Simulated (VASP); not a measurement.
# FeAs2 (Lollingite) (Pnnm) in VASP: a series of runs

Runs on FeAs2 (Lollingite). Level: LDA. Tasks: single point.

Program: VASP 6.6.1. These are calculated values, not measurements. Logs are shortened: lines on timing, memory, paths and dates and some standing lists are left out, and cuts for length are marked.

## Step 1: The cell of the first run

It takes space group Pnnm (No. 58, orthorhombic). The conventional cell has a = 5.301 Å, b = 5.956 Å, c = 2.882 Å, α = 90.00°, β = 90.00°, γ = 90.00°. Within 3.1 Å of Fe (site symmetry 2/m) lie 6 As at 2.35 to 2.37 Å and 2 Fe at 2.88 Å. Within 3.1 Å of As (site symmetry m) lie 3 Fe at 2.35 to 2.37 Å and 3 As at 2.54 to 2.88 Å.

## Step 2: Single point, LDA (strain yy of -0.005, then relaxed in part)

INCAR

```
ALGO = Normal ; EDIFF = 1E-7
ENCUT = 520 ; ISIF = 2
ISMEAR = 0 ; LASPH = T
LCHARG = F ; LREAL = F
LWAVE = F ; NBANDS = 27
NELM = 60 ; PREC = Accurate
SIGMA = 0.01
```

KPOINTS

```
k-points
0
Gamma
  6 6 10
```

POSCAR

```
FeAs2
1.0
    5.3012000000      0.0000000000      0.0000000000
    0.0000000000      5.9558710000      0.0000000000
    0.0000000000      0.0000000000      2.8822000000
Fe As
2 4
Direct
    0.0000000000      0.0000000000      0.0000000000
    0.5000000000      0.5000000000      0.5000000000
    0.1812959191      0.3608236408      0.0000000000
    0.8187040809      0.6391763592      0.0000000000
    0.6812959191      0.1391763592      0.5000000000
    0.3187040809      0.8608236408      0.5000000000
```

Potentials or basis: VASP PAW LDA potentials, release 64 (Fe, As).

The run is started by

```bash
$ cat potpaw_LDA.64/Fe/POTCAR potpaw_LDA.64/As/POTCAR > POTCAR
$ mpirun -np 1 vasp_std > vasp.out
```

OUTCAR:

```text
EDIFF = 1E-7
   ENCUT = 520
   ISIF = 2
   ISMEAR = 0
   LASPH = T
   LREAL = F
   NELM = 60
   PREC = Accurate

 ion  position               nearest neighbor table
   1  0.000  0.000  0.000-   3 2.35   4 2.35   5 2.37   6 2.37   5 2.37   6 2.37
   2  0.500  0.500  0.500-   5 2.35   6 2.35   3 2.37   4 2.37   3 2.37   4 2.37
   3  0.181  0.361  0.000-   1 2.35   2 2.37   2 2.37   4 2.54
   4  0.819  0.639  0.000-   1 2.35   2 2.37   2 2.37   3 2.54
   5  0.681  0.139  0.500-   2 2.35   1 2.37   1 2.37   6 2.54
   6  0.319  0.861  0.500-   2 2.35   1 2.37   1 2.37   5 2.54

  LATTYP: Found a simple orthorhombic cell.
 ALAT       =     2.8822000000
 B/A-ratio  =     1.8392894317
 C/A-ratio  =     2.0664322393

  Lattice vectors:

 A1 = (   0.0000000000,   0.0000000000,   2.8822000000)
 A2 = (   5.3012000000,   0.0000000000,   0.0000000000)
 A3 = (   0.0000000000,   5.9558710000,   0.0000000000)

Analysis of symmetry for initial positions (statically):
=====================================================================
 Subroutine PRICEL returns:
 Original cell was already a primitive cell.

 Routine SETGRP: Setting up the symmetry group for a
 simple orthorhombic supercell.

 Subroutine GETGRP returns: Found  8 space group operations
 (whereof  4 operations were pure point group operations)
 out of a pool of  8 trial point group operations.

The static configuration has the point symmetry C_2h.
 The point group associated with its full space group is D_2h.

Analysis of symmetry for dynamics (positions and initial velocities):
=====================================================================
 Subroutine PRICEL returns:
 Original cell was already a primitive cell.

 Routine SETGRP: Setting up the symmetry group for a
 simple orthorhombic supercell.

 Subroutine GETGRP returns: Found  8 space group operations
 (whereof  4 operations were pure point group operations)
 out of a pool of  8 trial point group operations.

The dynamic configuration has the point symmetry C_2h.
 The point group associated with its full space group is D_2h.

 Subroutine INISYM returns: Found  8 space group operations
 (whereof  4 operations are pure point group operations),
 and found     1 'primitive' translations

----------------------------------------------------------------------------------------

                                     Primitive cell

  volume of cell :      91.0005

[... 95 lines left out ...]
   NELM   =     60;   NELMIN=  2; NELMDL= -5     # of ELM steps
   EDIFF  = 0.1E-06   stopping-criterion for ELM
   LREAL  =      F    real-space projection
   EDIFFG = 0.1E-05   stopping-criterion for IOM
   NSW    =      0    number of steps for IOM
   IBRION =     -1    ionic relax: 0-MD 1-quasi-New 2-CG
   NFREE  =      0    steps in history (QN), initial steepest desc. (CG)
   ISIF   =      2    stress and relaxation
   ISYM   =      2    0-nonsym 1-usesym 2-fastsym
   POTIM  = 0.5000    time-step for ionic-motion
   TEBEG  =    0.0;   TEEND  =   0.0 temperature during run
   PSTRESS=    0.0 pullay stress
   NELECT =      36.0000    total number of electrons
   NUPDOWN=      -1.0000    fix difference up-down
   EMIN   =  10.00;   EMAX   =-10.00  energy-range for DOS
   EFERMI =   0.00;   METHOD = LEGACY
   ISMEAR =     0;   SIGMA  =   0.01  broadening in eV -4-tet -1-fermi 0-gaus
   EFERMI_NEDOS =   21; number of points for ismear=-14 and -15
   IALGO  =     38    algorithm
   IMIX   =      4    mixing-type and parameters
     AMIX     =   0.40;   BMIX     =  1.00
     AMIX_MAG =   1.60;   BMIX_MAG =  1.00
  volume/ion in A,a.u.               =      15.17       102.35
  Fermi-wavevector in a.u.,A,eV,Ry     =   1.201788  2.271050 19.650813  1.444294
  Thomas-Fermi vector in A             =   2.337587
   LORBIT       =      0    0 simple, 1 ext, 2 COOP (PROOUT), +10 PAW based schemes
   GGA     = CA    functional components
   LHFCALC =     F    Hartree Fock is set to
   AEXX    =    0.0000 exact exchange contribution
   IVDW    =     0    specifies the selected vdW correction
   LEPSILON=     F    determine dielectric tensor
   LRPA    =     F    only Hartree local field effects (RPA)
 non-spin polarized calculation
 Gauss-broadening in eV      SIGMA  =   0.01
  energy-cutoff  :      520.00
  volume of cell :       91.00
 maximum number of plane-waves:      2486
 NGX is ok and might be reduce to    40
   NGX = 19   NGY = 23   NGZ = 11

 number of electron      36.0000012 magnetization

 Free energy of the ion-electron system (eV)
  ---------------------------------------------------
  ext. energy  EPLUGINS =         0.00000000
  ---------------------------------------------------
  free energy    TOTEN  =       -42.43502899 eV

  energy without entropy =      -42.43502899  energy(sigma->0) =      -42.43502899

 E-fermi :   6.6327     XC(G=0): -11.7607

 val. band max:        6.5416215477   @ k =   0.5000   0.5000   0.5000
 cond. band min:       6.6994655908   @ k =   0.0000   0.0000   0.3000
 fundamental gap:      0.1578440431
 Fermi energy:         6.6327322616

 k-point     1 :       0.0000    0.0000    0.0000
  band No.  band energies     occupation
      1      -7.8342      2.00000
      2      -5.1910      2.00000
      3      -4.3919      2.00000
      4      -3.9648      2.00000
      5       0.2193      2.00000
      6       1.1568      2.00000
[... 709 lines left out ...]
     26      11.0591      0.00000
     27      13.4148      0.00000

 [... further k-points ...]
[... 5 lines left out ...]
  --------------------------------------------------------------------------------------
  -------------------------------------------------------------------------------------
  Total       -4.8383342     -4.3873768     -4.1500838     -0.0000000      0.0000000      0.0000000
  in kB      -85.1849472    -77.2452756    -73.0674346     -0.0000000      0.0000000      0.0000000
  external PRESSURE =     -78.4992192 kB  Pullay stress =       0.0000000 kB

 VOLUME and BASIS-vectors are now :
 -----------------------------------------------------------------------------
  energy-cutoff  :      520.00
  volume of cell :       91.00
      direct lattice vectors                 reciprocal lattice vectors
     5.301200000  0.000000000  0.000000000     0.188636535  0.000000000  0.000000000
     0.000000000  5.955871000  0.000000000     0.000000000  0.167901555  0.000000000
     0.000000000  0.000000000  2.882200000     0.000000000  0.000000000  0.346957185

 POSITION                                       TOTAL-FORCE (eV/Angst)
 -----------------------------------------------------------------------------------
      0.00000      0.00000      0.00000         0.000000     -0.000000      0.000000
      2.65060      2.97794      1.44110         0.000000     -0.000000      0.000000
      0.96109      2.14902      0.00000         0.000351     -0.021837     -0.000000
      4.34011      3.80685      0.00000        -0.000351      0.021837      0.000000
      3.61169      0.82892      1.44110         0.000351      0.021837     -0.000000
      1.68951      5.12695      1.44110        -0.000351     -0.021837      0.000000
 -----------------------------------------------------------------------------------
    total drift:                               -0.000000      0.000000     -0.000000

  FREE ENERGIE OF THE ION-ELECTRON SYSTEM (eV)
  ---------------------------------------------------
  free  energy   TOTEN  =       -42.4350289904 eV

  energy  without entropy=      -42.4350289904  energy(sigma->0) =      -42.43502899
```

OSZICAR:

```text
N       E                     dE             d eps       ncg     rms          rms(c)
DAV:   1     0.251779489507E+03    0.25178E+03   -0.15014E+04  5192   0.134E+03
DAV:   2    -0.201297494057E+02   -0.27191E+03   -0.25817E+03  5199   0.307E+02
DAV:   3    -0.444939728856E+02   -0.24364E+02   -0.23085E+02  6735   0.102E+02
DAV:   4    -0.455696092826E+02   -0.10756E+01   -0.10608E+01  6605   0.211E+01
DAV:   5    -0.455942826611E+02   -0.24673E-01   -0.24652E-01  6235   0.315E+00    0.195E+01
DAV:   6    -0.568740935928E+02   -0.11280E+02   -0.52010E+01  6965   0.125E+02    0.370E+01
DAV:   7    -0.424423785772E+02    0.14432E+02   -0.32205E+01  6565   0.112E+02    0.438E+00
DAV:   8    -0.425559132253E+02   -0.11353E+00   -0.35672E+00  5696   0.879E+00    0.348E+00
DAV:   9    -0.424386141921E+02    0.11730E+00   -0.32556E-01  6972   0.901E+00    0.126E+00
DAV:  10    -0.424353624105E+02    0.32518E-02   -0.27888E-02  6555   0.125E+00    0.298E-01
DAV:  11    -0.424351972638E+02    0.16515E-03   -0.78169E-04  6619   0.246E-01    0.226E-01
DAV:  12    -0.424350298168E+02    0.16745E-03   -0.29705E-04  8021   0.127E-01    0.454E-02
DAV:  13    -0.424350294777E+02    0.33909E-06   -0.21128E-05  7007   0.307E-02    0.250E-02
DAV:  14    -0.424350290603E+02    0.41743E-06   -0.80217E-07  6583   0.879E-03    0.285E-03
DAV:  15    -0.424350289904E+02    0.69891E-07   -0.16830E-07  3391   0.258E-03
   1 F= -.42435029E+02 E0= -.42435029E+02  d E =-.143072E-23
```

stdout:

```text
POSCAR found type information on POSCAR FeAs
 POSCAR found :  2 types and       6 ions
 scaLAPACK will be used
 LDA part: xc-table for (Slater(with rela. corr.)+CA(PZ))
 , standard interpolation
 POSCAR, INCAR and KPOINTS ok, starting setup
 FFT: planning ... GRIDC
 FFT: planning ... GRID_SOFT
 FFT: planning ... GRID
 WAVECAR not read
 entering main loop
```

It took 80 s on 1 thread of Intel Xeon 6975P-C (Granite Rapids), shared host; peak memory 0.32 GiB.

Results:

```yaml
Free_energy: -42.4350 eV
Pressure: -7.8 GPa
Largest_force: 0.022 eV/Å
Band_gap_on_the_k_mesh: 0.16 eV, indirect (least direct gap 0.41 eV)
```

Forces in eV/Å, atoms in the order of the input:
```
Fe   0.000  0.000  0.000
Fe   0.000  0.000  0.000
As   0.000 -0.022  0.000
As   0.000  0.022  0.000
As   0.000  0.022  0.000
As   0.000 -0.022  0.000
```

Levels at points of the mesh, in eV from the valence-band top:
```
           k point  band 15  band 16  band 17  band 18  band 19  band 20  band 21  band 22
(0.00, 0.00, 0.00)    -0.64    -0.26    -0.25    -0.17     1.53     2.43     4.11     4.57
(0.50, 0.00, 0.00)    -0.62    -0.62    -0.26    -0.26     3.07     3.07     3.65     3.65
(0.00, 0.50, 0.00)    -0.30    -0.30    -0.26    -0.26     2.35     2.35     2.91     2.91
(0.50, 0.50, 0.00)    -1.08    -1.08    -0.22    -0.22     1.31     1.31     4.16     4.16
(0.00, 0.00, 0.50)    -1.04    -1.04    -0.37    -0.37     0.45     0.45     1.82     1.82
(0.50, 0.00, 0.50)    -0.98    -0.98    -0.50    -0.50     0.69     0.69     1.71     1.71
(0.00, 0.50, 0.50)    -1.04    -1.04    -0.44    -0.44     0.40     0.40     0.82     0.82
(0.50, 0.50, 0.50)    -0.91    -0.91     0.00     0.00     0.46     0.46     2.45     2.45
```

Caveat: the cell differs from its parent crystal (strain yy of -0.005, then relaxed in part).

## Step 3: Single point, LDA (strain zz of -0.005, then relaxed in part)

INCAR

```
PREC = Accurate ; ENCUT = 520
EDIFF = 1E-7 ; ISMEAR = 0
SIGMA = 0.01 ; LREAL = False
LASPH = True ; NELM = 80
ALGO = Normal ; ISIF = 2
LWAVE = False ; LCHARG = False
NBANDS = 27
```

KPOINTS

```
Automatic mesh
0
Gamma
  6 6 10
```

POSCAR

```
FeAs2
1.0
    5.3012000000      0.0000000000      0.0000000000
    0.0000000000      5.9858000000      0.0000000000
    0.0000000000      0.0000000000      2.8677890000
Fe As
2 4
Direct
    0.0000000000      0.0000000000      0.0000000000
    0.5000000000      0.5000000000      0.5000000000
    0.1809331972      0.3606860804      0.0000000000
    0.8190668028      0.6393139196      0.0000000000
    0.6809331972      0.1393139196      0.5000000000
    0.3190668028      0.8606860804      0.5000000000
```

Potentials or basis: VASP PAW LDA potentials, release 64 (Fe, As).

The run is started by

```bash
$ cat potpaw_LDA.64/Fe/POTCAR potpaw_LDA.64/As/POTCAR > POTCAR
$ mpirun -np 1 vasp_std > vasp.out
```

Wall time 76 s (1 thread of Intel Xeon 6975P-C (Granite Rapids), shared host); peak memory 0.32 GiB.

The run converged. Its results:

- Free energy: -42.4302 eV
- Pressure: -8.0 GPa
- Largest force: 0.022 eV/Å
- Band gap on the k mesh: 0.17 eV, indirect (least direct gap 0.42 eV)

Forces on the atoms (eV/Å):
```
Fe   0.000  0.000  0.000
Fe   0.000  0.000  0.000
As   0.000 -0.022  0.000
As   0.000  0.022  0.000
As   0.000  0.022  0.000
As   0.000 -0.022  0.000
```

Stress tensor (GPa, compression positive):
```
-8.40  0.00  0.00
 0.00 -9.30  0.00
 0.00  0.00 -6.24
```

Levels at points of the mesh, in eV from the valence-band top:
| k point | band 15 | band 16 | band 17 | band 18 | band 19 | band 20 | band 21 | band 22 |
| --- | --- | --- | --- | --- | --- | --- | --- | --- |
| (0.00, 0.00, 0.00) | -0.62 | -0.25 | -0.22 | -0.14 | 1.51 | 2.58 | 4.02 | 4.53 |
| (0.50, 0.00, 0.00) | -0.64 | -0.64 | -0.23 | -0.23 | 3.02 | 3.02 | 3.60 | 3.60 |
| (0.00, 0.50, 0.00) | -0.27 | -0.27 | -0.26 | -0.26 | 2.31 | 2.31 | 2.83 | 2.83 |
| (0.50, 0.50, 0.00) | -1.10 | -1.10 | -0.18 | -0.18 | 1.27 | 1.27 | 4.14 | 4.14 |
| (0.00, 0.00, 0.50) | -1.05 | -1.05 | -0.37 | -0.37 | 0.47 | 0.47 | 1.81 | 1.81 |
| (0.50, 0.00, 0.50) | -0.98 | -0.98 | -0.50 | -0.50 | 0.73 | 0.73 | 1.69 | 1.69 |
| (0.00, 0.50, 0.50) | -1.03 | -1.03 | -0.45 | -0.45 | 0.43 | 0.43 | 0.81 | 0.81 |
| (0.50, 0.50, 0.50) | -0.90 | -0.90 | 0.00 | 0.00 | 0.48 | 0.48 | 2.41 | 2.41 |

Caveat: the cell differs from its parent crystal (strain zz of -0.005, then relaxed in part). Spin polarisation is off, so any magnetic state and its effect on volume and gap are missing.

## Step 4: Single point, LDA

This run uses another cell than the first one, of 15.24 Å³/atom, 1.005 times its volume.

INCAR

```
SYSTEM = FeAs2
  ALGO = Normal
  EDIFF = 1E-7
  ENCUT = 520
  ISIF = 2
  ISMEAR = 0
  LASPH = .True.
  LCHARG = .False.
  LREAL = .False.
  LWAVE = .False.
  NBANDS = 27
  NELM = 100
  PREC = Accurate
  SIGMA = 0.01
```

KPOINTS

```
k-points
0
Gamma
  8 6 12
  0 0 0
```

POSCAR

```
FeAs2
1.0
    5.3012000000      0.0000000000      0.0000000000
    0.0000000000      5.9858000000      0.0000000000
    0.0000000000      0.0000000000      2.8822000000
Fe As
2 4
Direct
    0.0000000000      0.0000000000      0.0000000000
    0.5000000000      0.5000000000      0.5000000000
    0.1811888695      0.3607582098      0.0000000000
    0.8188111305      0.6392417902      0.0000000000
    0.6811888695      0.1392417902      0.5000000000
    0.3188111305      0.8607582098      0.5000000000
```

The run is started by

```bash
$ cat potpaw_LDA.64/Fe/POTCAR potpaw_LDA.64/As/POTCAR > POTCAR
$ mpirun -np 1 vasp_std > vasp.out
```

Wall time 1.9 min (1 thread of Intel Xeon 6975P-C (Granite Rapids), shared host); peak memory 0.39 GiB.

The run converged. Its results:

| Property | Result |
| --- | --- |
| Free energy | -42.4106 eV |
| Pressure | -8.5 GPa |
| Largest force | 0.022 eV/Å |
| Band gap on the k mesh | 0.18 eV, indirect (least direct gap 0.44 eV) |

Forces on the atoms (eV/Å):
```
Fe   0.000  0.000  0.000
Fe   0.000  0.000  0.000
As   0.000 -0.022  0.000
As   0.000  0.022  0.000
As   0.000  0.022  0.000
As   0.000 -0.022  0.000
```

Stress tensor (GPa, compression positive):
```
-8.79  0.00  0.00
 0.00 -9.40  0.00
 0.00  0.00 -7.43
```

Levels at points of the mesh, in eV from the valence-band top:
```tsv
k point	band 15	band 16	band 17	band 18	band 19	band 20	band 21	band 22
(0.00, 0.00, 0.00)	-0.61	-0.24	-0.24	-0.16	1.51	2.47	4.04	4.55
(0.50, 0.00, 0.00)	-0.62	-0.62	-0.24	-0.24	3.04	3.04	3.61	3.61
(0.00, 0.50, 0.00)	-0.28	-0.28	-0.25	-0.25	2.32	2.32	2.85	2.85
(0.50, 0.50, 0.00)	-1.06	-1.06	-0.20	-0.20	1.28	1.28	4.15	4.15
(0.00, 0.00, 0.50)	-1.03	-1.03	-0.37	-0.37	0.45	0.45	1.81	1.81
(0.50, 0.00, 0.50)	-0.96	-0.96	-0.49	-0.49	0.70	0.70	1.69	1.69
(0.00, 0.50, 0.50)	-1.02	-1.02	-0.45	-0.45	0.41	0.41	0.81	0.81
(0.50, 0.50, 0.50)	-0.89	-0.89	0.00	0.00	0.46	0.46	2.42	2.42
```

A k mesh can miss the band edges. Spin polarisation is off, so any magnetic state and its effect on volume and gap are missing.

## Step 5: The runs side by side

```csv
cell,k mesh,gap on the mesh (eV),pressure (GPa),largest force (eV/Å)
"a = 5.301, b = 5.956, c = 2.882 Å, 6 atoms",6 × 6 × 10,0.16,-7.8,0.02
"a = 5.301, b = 5.986, c = 2.868 Å, 6 atoms",6 × 6 × 10,0.17,-8.0,0.02
"a = 5.301, b = 5.986, c = 2.882 Å, 6 atoms",8 × 6 × 12,0.18,-8.5,0.02
```

Alike in all rows: task single point; level LDA; potentials or basis VASP PAW LDA potentials, release 64 (Fe, As); no spin polarisation; cutoff (eV) 520; smearing gaussian 0.01 eV.

Total energies depend on the potentials used, so only differences within one code and one set of settings carry meaning.
